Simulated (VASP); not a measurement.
# Cu3Pd (P4/mmm) in VASP: further runs, part 2 of 3

VASP 6.6.1. The steps go on from the part before.

**3. Electric field gradients, PBEsol (zz strain of -1 %)**

The input, INCAR:

```
SYSTEM = Cu3Pd
PREC = Accurate ; ENCUT = 520
EDIFF = 1E-8 ; ISMEAR = -1
SIGMA = 0.05 ; LREAL = .False.
LASPH = .True. ; NELM = 80
ALGO = Normal ; ISIF = 2
LWAVE = .False. ; LCHARG = .False.
GGA = PS ; LEFG = .True.
NBANDS = 30
```

The input, KPOINTS:

```
Automatic mesh
0
Gamma
  11 11 11
  0 0 0
```

The input, POSCAR:

```
Cu3Pd
1.0
    3.6970000000      0.0000000000      0.0000000000
    0.0000000000      3.6970000000      0.0000000000
    0.0000000000      0.0000000000      3.6224100000
Cu Pd
3 1
Direct
    0.0000000000      0.5000000000      0.5000000000
    0.5000000000      0.0000000000      0.5000000000
    0.5000000000      0.5000000000      0.0000000000
    0.0000000000      0.0000000000      0.0000000000
```

Potentials or basis: VASP PAW PBE potentials, release 64 (Cu, Pd).

Command:

```bash
> cat potpaw_PBE.64/Cu/POTCAR potpaw_PBE.64/Pd/POTCAR > POTCAR
> mpirun -np 1 vasp_std > vasp.out
```

OUTCAR:

```text
SYSTEM = Cu3Pd
   PREC = Accurate
   ENCUT = 520
   EDIFF = 1E-8
   ISMEAR = -1
   LREAL = .False.
   LASPH = .True.
   NELM = 80
   ISIF = 2
   GGA = PS

 ion  position               nearest neighbor table
   1  0.000  0.500  0.500-   3 2.59   4 2.59   3 2.59   4 2.59   4 2.59   4 2.59   3 2.59   3 2.59
                             2 2.61   2 2.61   2 2.61   2 2.61
   2  0.500  0.000  0.500-   3 2.59   4 2.59   3 2.59   4 2.59   3 2.59   3 2.59   4 2.59   4 2.59
                             1 2.61   1 2.61   1 2.61   1 2.61
   3  0.500  0.500  0.000-   1 2.59   2 2.59   1 2.59   2 2.59   2 2.59   2 2.59   1 2.59   1 2.59
                             4 2.61   4 2.61   4 2.61   4 2.61
   4  0.000  0.000  0.000-   1 2.59   2 2.59   1 2.59   2 2.59   1 2.59   1 2.59   2 2.59   2 2.59
                             3 2.61   3 2.61   3 2.61   3 2.61
[... 1028 lines left out ...]
   1      27.594   -14.205   -13.389     0.000    -0.000    -0.000
   2     -14.205    27.594   -13.389     0.000    -0.000    -0.000
   3     -12.896   -12.896    25.793     0.000    -0.000    -0.000
   4       0.597     0.597    -1.194     0.000     0.000     0.000
---------------------------------------------------------------------

 Electric field gradients after diagonalization (V/A^2)
 (convention: |V_zz| > |V_xx| > |V_yy|)
----------------------------------------------------------------------
 ion       V_xx      V_yy      V_zz     asymmetry (V_yy - V_xx)/ V_zz
----------------------------------------------------------------------
   1     -14.205   -13.389    27.594       0.030
   2     -14.205   -13.389    27.594       0.030
   3     -12.896   -12.896    25.793       0.000
   4       0.597     0.597    -1.194       0.000
----------------------------------------------------------------------

           NMR quadrupolar parameters

 Cq : quadrupolar parameter    Cq=e*Q*V_zz/h
 eta: asymmetry parameters     (V_yy - V_xx)/ V_zz
 Q  : nuclear electric quadrupole moment in mb (millibarn)
----------------------------------------------------------------------
 ion       Cq(MHz)       eta       Q (mb)
----------------------------------------------------------------------
   1       0.067       0.030       1.000
   2       0.067       0.030       1.000
   3       0.062       0.000       1.000
   4      -0.003       0.000       1.000
----------------------------------------------------------------------
```

OSZICAR:

```text
N       E                     dE             d eps       ncg     rms          rms(c)
DAV:   1     0.341445585329E+03    0.34145E+03   -0.18838E+04  8014   0.229E+03
DAV:   2     0.787640262879E+01   -0.33357E+03   -0.31587E+03  7596   0.398E+02
DAV:   3    -0.223182132737E+02   -0.30195E+02   -0.28551E+02  8402   0.154E+02
DAV:   4    -0.231276893766E+02   -0.80948E+00   -0.80752E+00 10616   0.303E+01
[... 10 lines left out ...]
DAV:  15    -0.192770410426E+02    0.40596E-06   -0.22254E-06 12166   0.226E-02    0.233E-03
DAV:  16    -0.192770407770E+02    0.26561E-06   -0.42328E-07 11318   0.833E-03    0.412E-04
DAV:  17    -0.192770407657E+02    0.11302E-07   -0.78684E-09  5330   0.147E-03    0.301E-04
DAV:  18    -0.192770407446E+02    0.21088E-07   -0.38310E-09  4938   0.122E-03    0.129E-04
DAV:  19    -0.192770407428E+02    0.17189E-08   -0.16850E-09  4806   0.516E-04
   1 F= -.19277041E+02 E0= -.19270628E+02  d E =-.128254E-01
```

Wall time 2.1 min (1 thread of Intel Xeon Platinum 8488C (Sapphire Rapids), shared host); peak memory 0.28 GiB.

What came out:

```yaml
Free_energy: -19.2770 eV
Pressure: -2.0 GPa
Band_gap_on_the_k_mesh: zero (an odd number of electrons rules out a gap without spin polarisation)
Largest_electric_field_gradient_by_atom: Cu +27.6, +25.8 (each value once); Pd -1.2 V/Å²
```

Electric field gradients, principal values (V/Å²):
| atom | least | middle | greatest (by size) |
| --- | --- | --- | --- |
| 1 Cu | -13.389 | -14.205 | 27.594 |
| 2 Cu | -13.389 | -14.205 | 27.594 |
| 3 Cu | -12.896 | -12.896 | 25.793 |
| 4 Pd | 0.597 | 0.597 | -1.194 |

Caveat: the cell differs from its parent crystal (zz strain of -1 %); without QUAD_EFG the Cq values of the log hold for a quadrupole moment of 1 mb, not for the nuclei; the PAW data sets were made with another functional, which shifts forces and pressure a little.

**4. Electric field gradients, PBEsol (12.38 Å³/atom)**

This run uses another cell than the first one, of 12.38 Å³/atom.

The input, INCAR:

```
SYSTEM = Cu3Pd
PREC     = Accurate       ! precision mode
ENCUT    = 520            ! plane-wave cutoff, eV
EDIFF    = 1E-8           ! SCF threshold, eV
ISMEAR   = -1             ! smearing method
SIGMA    = 0.05           ! smearing width, eV
LREAL    = .FALSE.        ! projectors in reciprocal space
LASPH    = .TRUE.         ! aspherical terms in the spheres
NELM     = 100            ! most SCF steps
ALGO     = Normal         ! electronic algorithm
ISIF     = 2              ! what is computed and relaxed
LWAVE    = .FALSE.        ! write WAVECAR
LCHARG   = .FALSE.        ! write CHGCAR
GGA      = PS             ! functional
LEFG     = .TRUE.       
NBANDS   = 30             ! bands
```

The input, KPOINTS:

```
Automatic mesh
0
G
  11 11 11
  0 0 0
```

The input, POSCAR:

```
Cu3Pd
1.0
    3.6846353592      0.0000000000      0.0000000000
    0.0000000000      3.6846353592      0.0000000000
    0.0000000000      0.0000000000      3.6467624504
Cu Pd
3 1
Direct
    0.0000000000      0.5000000000      0.5000000000
    0.5000000000      0.0000000000      0.5000000000
    0.5000000000      0.5000000000      0.0000000000
    0.0000000000      0.0000000000      0.0000000000
```

Potentials or basis: VASP PAW PBE potentials, release 64 (Cu, Pd).

Command:

```bash
> cat potpaw_PBE.64/Cu/POTCAR potpaw_PBE.64/Pd/POTCAR > POTCAR
> mpirun -np 1 vasp_std > vasp.out
```

OUTCAR:

```text
SYSTEM = Cu3Pd
   PREC = Accurate
   ENCUT = 520
   EDIFF = 1E-8
   ISMEAR = -1
   LREAL = .FALSE.
   LASPH = .TRUE.
   NELM = 100
   ISIF = 2
   GGA = PS

 ion  position               nearest neighbor table
   1  0.000  0.500  0.500-   3 2.59   4 2.59   3 2.59   4 2.59   4 2.59   4 2.59   3 2.59   3 2.59
                             2 2.61   2 2.61   2 2.61   2 2.61
   2  0.500  0.000  0.500-   3 2.59   4 2.59   3 2.59   4 2.59   3 2.59   3 2.59   4 2.59   4 2.59
                             1 2.61   1 2.61   1 2.61   1 2.61
   3  0.500  0.500  0.000-   1 2.59   2 2.59   1 2.59   2 2.59   2 2.59   2 2.59   1 2.59   1 2.59
                             4 2.61   4 2.61   4 2.61   4 2.61
   4  0.000  0.000  0.000-   1 2.59   2 2.59   1 2.59   2 2.59   1 2.59   1 2.59   2 2.59   2 2.59
                             3 2.61   3 2.61   3 2.61   3 2.61

  LATTYP: Found a simple tetragonal cell.
 ALAT       =     3.6846353592
 C/A-ratio  =     0.9897213957

  Lattice vectors:

 A1 = (   3.6846353592,   0.0000000000,   0.0000000000)
 A2 = (   0.0000000000,   3.6846353592,   0.0000000000)
 A3 = (   0.0000000000,   0.0000000000,   3.6467624504)

Analysis of symmetry for initial positions (statically):
=====================================================================
 Subroutine PRICEL returns:
 Original cell was already a primitive cell.

 Routine SETGRP: Setting up the symmetry group for a
 simple tetragonal supercell.

 Subroutine GETGRP returns: Found 16 space group operations
 (whereof 16 operations were pure point group operations)
 out of a pool of 16 trial point group operations.

The static configuration has the point symmetry D_4h.

Analysis of symmetry for dynamics (positions and initial velocities):
=====================================================================
 Subroutine PRICEL returns:
 Original cell was already a primitive cell.

 Routine SETGRP: Setting up the symmetry group for a
 simple tetragonal supercell.

 Subroutine GETGRP returns: Found 16 space group operations
 (whereof 16 operations were pure point group operations)
 out of a pool of 16 trial point group operations.

The dynamic configuration has the point symmetry D_4h.

 Subroutine INISYM returns: Found 16 space group operations
 (whereof 16 operations are pure point group operations),
 and found     1 'primitive' translations

----------------------------------------------------------------------------------------

                                     Primitive cell

  volume of cell :      49.5104

  direct lattice vectors                    reciprocal lattice vectors
     3.684635359  0.000000000  0.000000000     0.271397276  0.000000000  0.000000000
     0.000000000  3.684635359  0.000000000     0.000000000  0.271397276  0.000000000
     0.000000000  0.000000000  3.646762450     0.000000000  0.000000000  0.274215832

  length of vectors
     3.684635359  3.684635359  3.646762450     0.271397276  0.271397276  0.274215832

[... 97 lines left out ...]
   EMIN   =  10.00;   EMAX   =-10.00  energy-range for DOS
   EFERMI =   0.00;   METHOD = LEGACY
   ISMEAR =    -1;   SIGMA  =   0.05  broadening in eV -4-tet -1-fermi 0-gaus
   EFERMI_NEDOS =   21; number of points for ismear=-14 and -15
   IALGO  =     38    algorithm
   IMIX   =      4    mixing-type and parameters
     AMIX     =   0.40;   BMIX     =  1.00
     AMIX_MAG =   1.60;   BMIX_MAG =  1.00
  volume/ion in A,a.u.               =      12.38        83.53
  Fermi-wavevector in a.u.,A,eV,Ry     =   1.561944  2.951646 33.193716  2.439669
  Thomas-Fermi vector in A             =   2.664935
   LORBIT       =      0    0 simple, 1 ext, 2 COOP (PROOUT), +10 PAW based schemes
   GGA     = PS    functional components
   LHFCALC =     F    Hartree Fock is set to
   AEXX    =    0.0000 exact exchange contribution
   IVDW    =     0    specifies the selected vdW correction
   LEPSILON=     F    determine dielectric tensor
   LRPA    =     F    only Hartree local field effects (RPA)
 non-spin polarized calculation
  energy-cutoff  :      520.00
  volume of cell :       49.51
 maximum number of plane-waves:      1357
 NGX is ok and might be reduce to    28
   NGX = 13   NGY = 13   NGZ = 13

 number of electron      43.0000083 magnetization

 Free energy of the ion-electron system (eV)
  ---------------------------------------------------
  ext. energy  EPLUGINS =         0.00000000
  ---------------------------------------------------
  free energy    TOTEN  =       -19.27887173 eV

  energy without entropy =      -19.26611508  energy(sigma->0) =      -19.27249340

 E-fermi :   8.0776     XC(G=0): -13.1119

 val. band max:        8.0643802394   @ k =   0.2727   0.0909   0.0909
 cond. band min:       8.1102127771   @ k =   0.4545   0.3636   0.3636
 fundamental gap:      0.0458325377
 Fermi energy:         8.0775596533

 k-point     1 :       0.0000    0.0000    0.0000
  band No.  band energies     occupation
      1      -0.6504      2.00000
      2       2.8674      2.00000
      3       2.8725      2.00000
      4       3.6196      2.00000
      5       3.6249      2.00000
      6       3.6249      2.00000
[... 781 lines left out ...]
     29      19.6083      0.00000
     30      19.9794      0.00000

 [... further k-points ...]

------------------------ aborting loop because EDIFF is reached ----------------------------------------

  FORCE on cell =-STRESS in cart. coord.  units (eV):
  Direction    XX          YY          ZZ          XY          YZ          ZX
  --------------------------------------------------------------------------------------
  -------------------------------------------------------------------------------------
  Total       -0.6740232     -0.6740232     -0.4848737      0.0000000      0.0000000      0.0000000
  in kB      -21.8116716    -21.8116716    -15.6907131      0.0000000      0.0000000      0.0000000
  external PRESSURE =     -19.7713521 kB  Pullay stress =       0.0000000 kB

 VOLUME and BASIS-vectors are now :
 -----------------------------------------------------------------------------
  energy-cutoff  :      520.00
  volume of cell :       49.51
      direct lattice vectors                 reciprocal lattice vectors
     3.684635359  0.000000000  0.000000000     0.271397276  0.000000000  0.000000000
     0.000000000  3.684635359  0.000000000     0.000000000  0.271397276  0.000000000
     0.000000000  0.000000000  3.646762450     0.000000000  0.000000000  0.274215832

 POSITION                                       TOTAL-FORCE (eV/Angst)
 -----------------------------------------------------------------------------------
      0.00000      1.84232      1.82338         0.000000      0.000000      0.000000
      1.84232      0.00000      1.82338         0.000000      0.000000      0.000000
      1.84232      1.84232      0.00000         0.000000      0.000000      0.000000
      0.00000      0.00000      0.00000         0.000000      0.000000      0.000000
 -----------------------------------------------------------------------------------
    total drift:                                0.000000      0.000000      0.000000

  FREE ENERGIE OF THE ION-ELECTRON SYSTEM (eV)
  ---------------------------------------------------
  free  energy   TOTEN  =       -19.2788717290 eV

  energy  without entropy=      -19.2661150800  energy(sigma->0) =      -19.27249340

 Electric field gradients (V/A^2)
---------------------------------------------------------------------
 ion       V_xx      V_yy      V_zz      V_xy      V_xz      V_yz
---------------------------------------------------------------------
   1      27.349   -13.862   -13.487    -0.000    -0.000    -0.000
   2     -13.862    27.349   -13.487     0.000    -0.000    -0.000
   3     -13.205   -13.205    26.410     0.000     0.000    -0.000
   4       0.309     0.309    -0.617    -0.000    -0.000    -0.000
---------------------------------------------------------------------

 Electric field gradients after diagonalization (V/A^2)
 (convention: |V_zz| > |V_xx| > |V_yy|)
----------------------------------------------------------------------
 ion       V_xx      V_yy      V_zz     asymmetry (V_yy - V_xx)/ V_zz
----------------------------------------------------------------------
   1     -13.862   -13.487    27.349       0.014
   2     -13.862   -13.487    27.349       0.014
   3     -13.205   -13.205    26.410       0.000
   4       0.309     0.309    -0.617       0.000
----------------------------------------------------------------------

           NMR quadrupolar parameters

 Cq : quadrupolar parameter    Cq=e*Q*V_zz/h
 eta: asymmetry parameters     (V_yy - V_xx)/ V_zz
 Q  : nuclear electric quadrupole moment in mb (millibarn)
----------------------------------------------------------------------
 ion       Cq(MHz)       eta       Q (mb)
----------------------------------------------------------------------
   1       0.066       0.014       1.000
   2       0.066       0.014       1.000
   3       0.064       0.000       1.000
   4      -0.001       0.000       1.000
----------------------------------------------------------------------
```

Run time: 2.1 min. Hardware: 1 thread of Intel Xeon Platinum 8488C (Sapphire Rapids), shared host; peak memory 0.28 GiB.

What came out:

* Free energy: -19.2789 eV
* Pressure: -2.0 GPa
* Band gap on the k mesh: zero (an odd number of electrons rules out a gap without spin polarisation)
* Largest electric field gradient by atom: Cu +27.3, +26.4 (each value once); Pd -0.6 V/Å²

Stress tensor (GPa, compression positive):
```
-2.18  0.00  0.00
 0.00 -2.18  0.00
 0.00  0.00 -1.57
```

Levels at points of the mesh, in eV from the Fermi level:
```tsv
k point	band 19	band 20	band 21	band 22	band 23	band 24
(0.00, 0.00, 0.00)	-0.42	-0.37	-0.37	2.00	2.00	2.22
```

Electric field gradients, principal values (V/Å²):
```
atom    least   middle  greatest (by size)
1 Cu  -13.487  -13.862              27.349
2 Cu  -13.487  -13.862              27.349
3 Cu  -13.205  -13.205              26.410
4 Pd    0.309    0.309              -0.617
```

Caveat: without QUAD_EFG the Cq values of the log hold for a quadrupole moment of 1 mb, not for the nuclei; the PAW data sets were made with another functional, which shifts forces and pressure a little.

[end of part 2 of 3]

The gap in the log of VASP goes by the Fermi energy; the results here count the filled bands.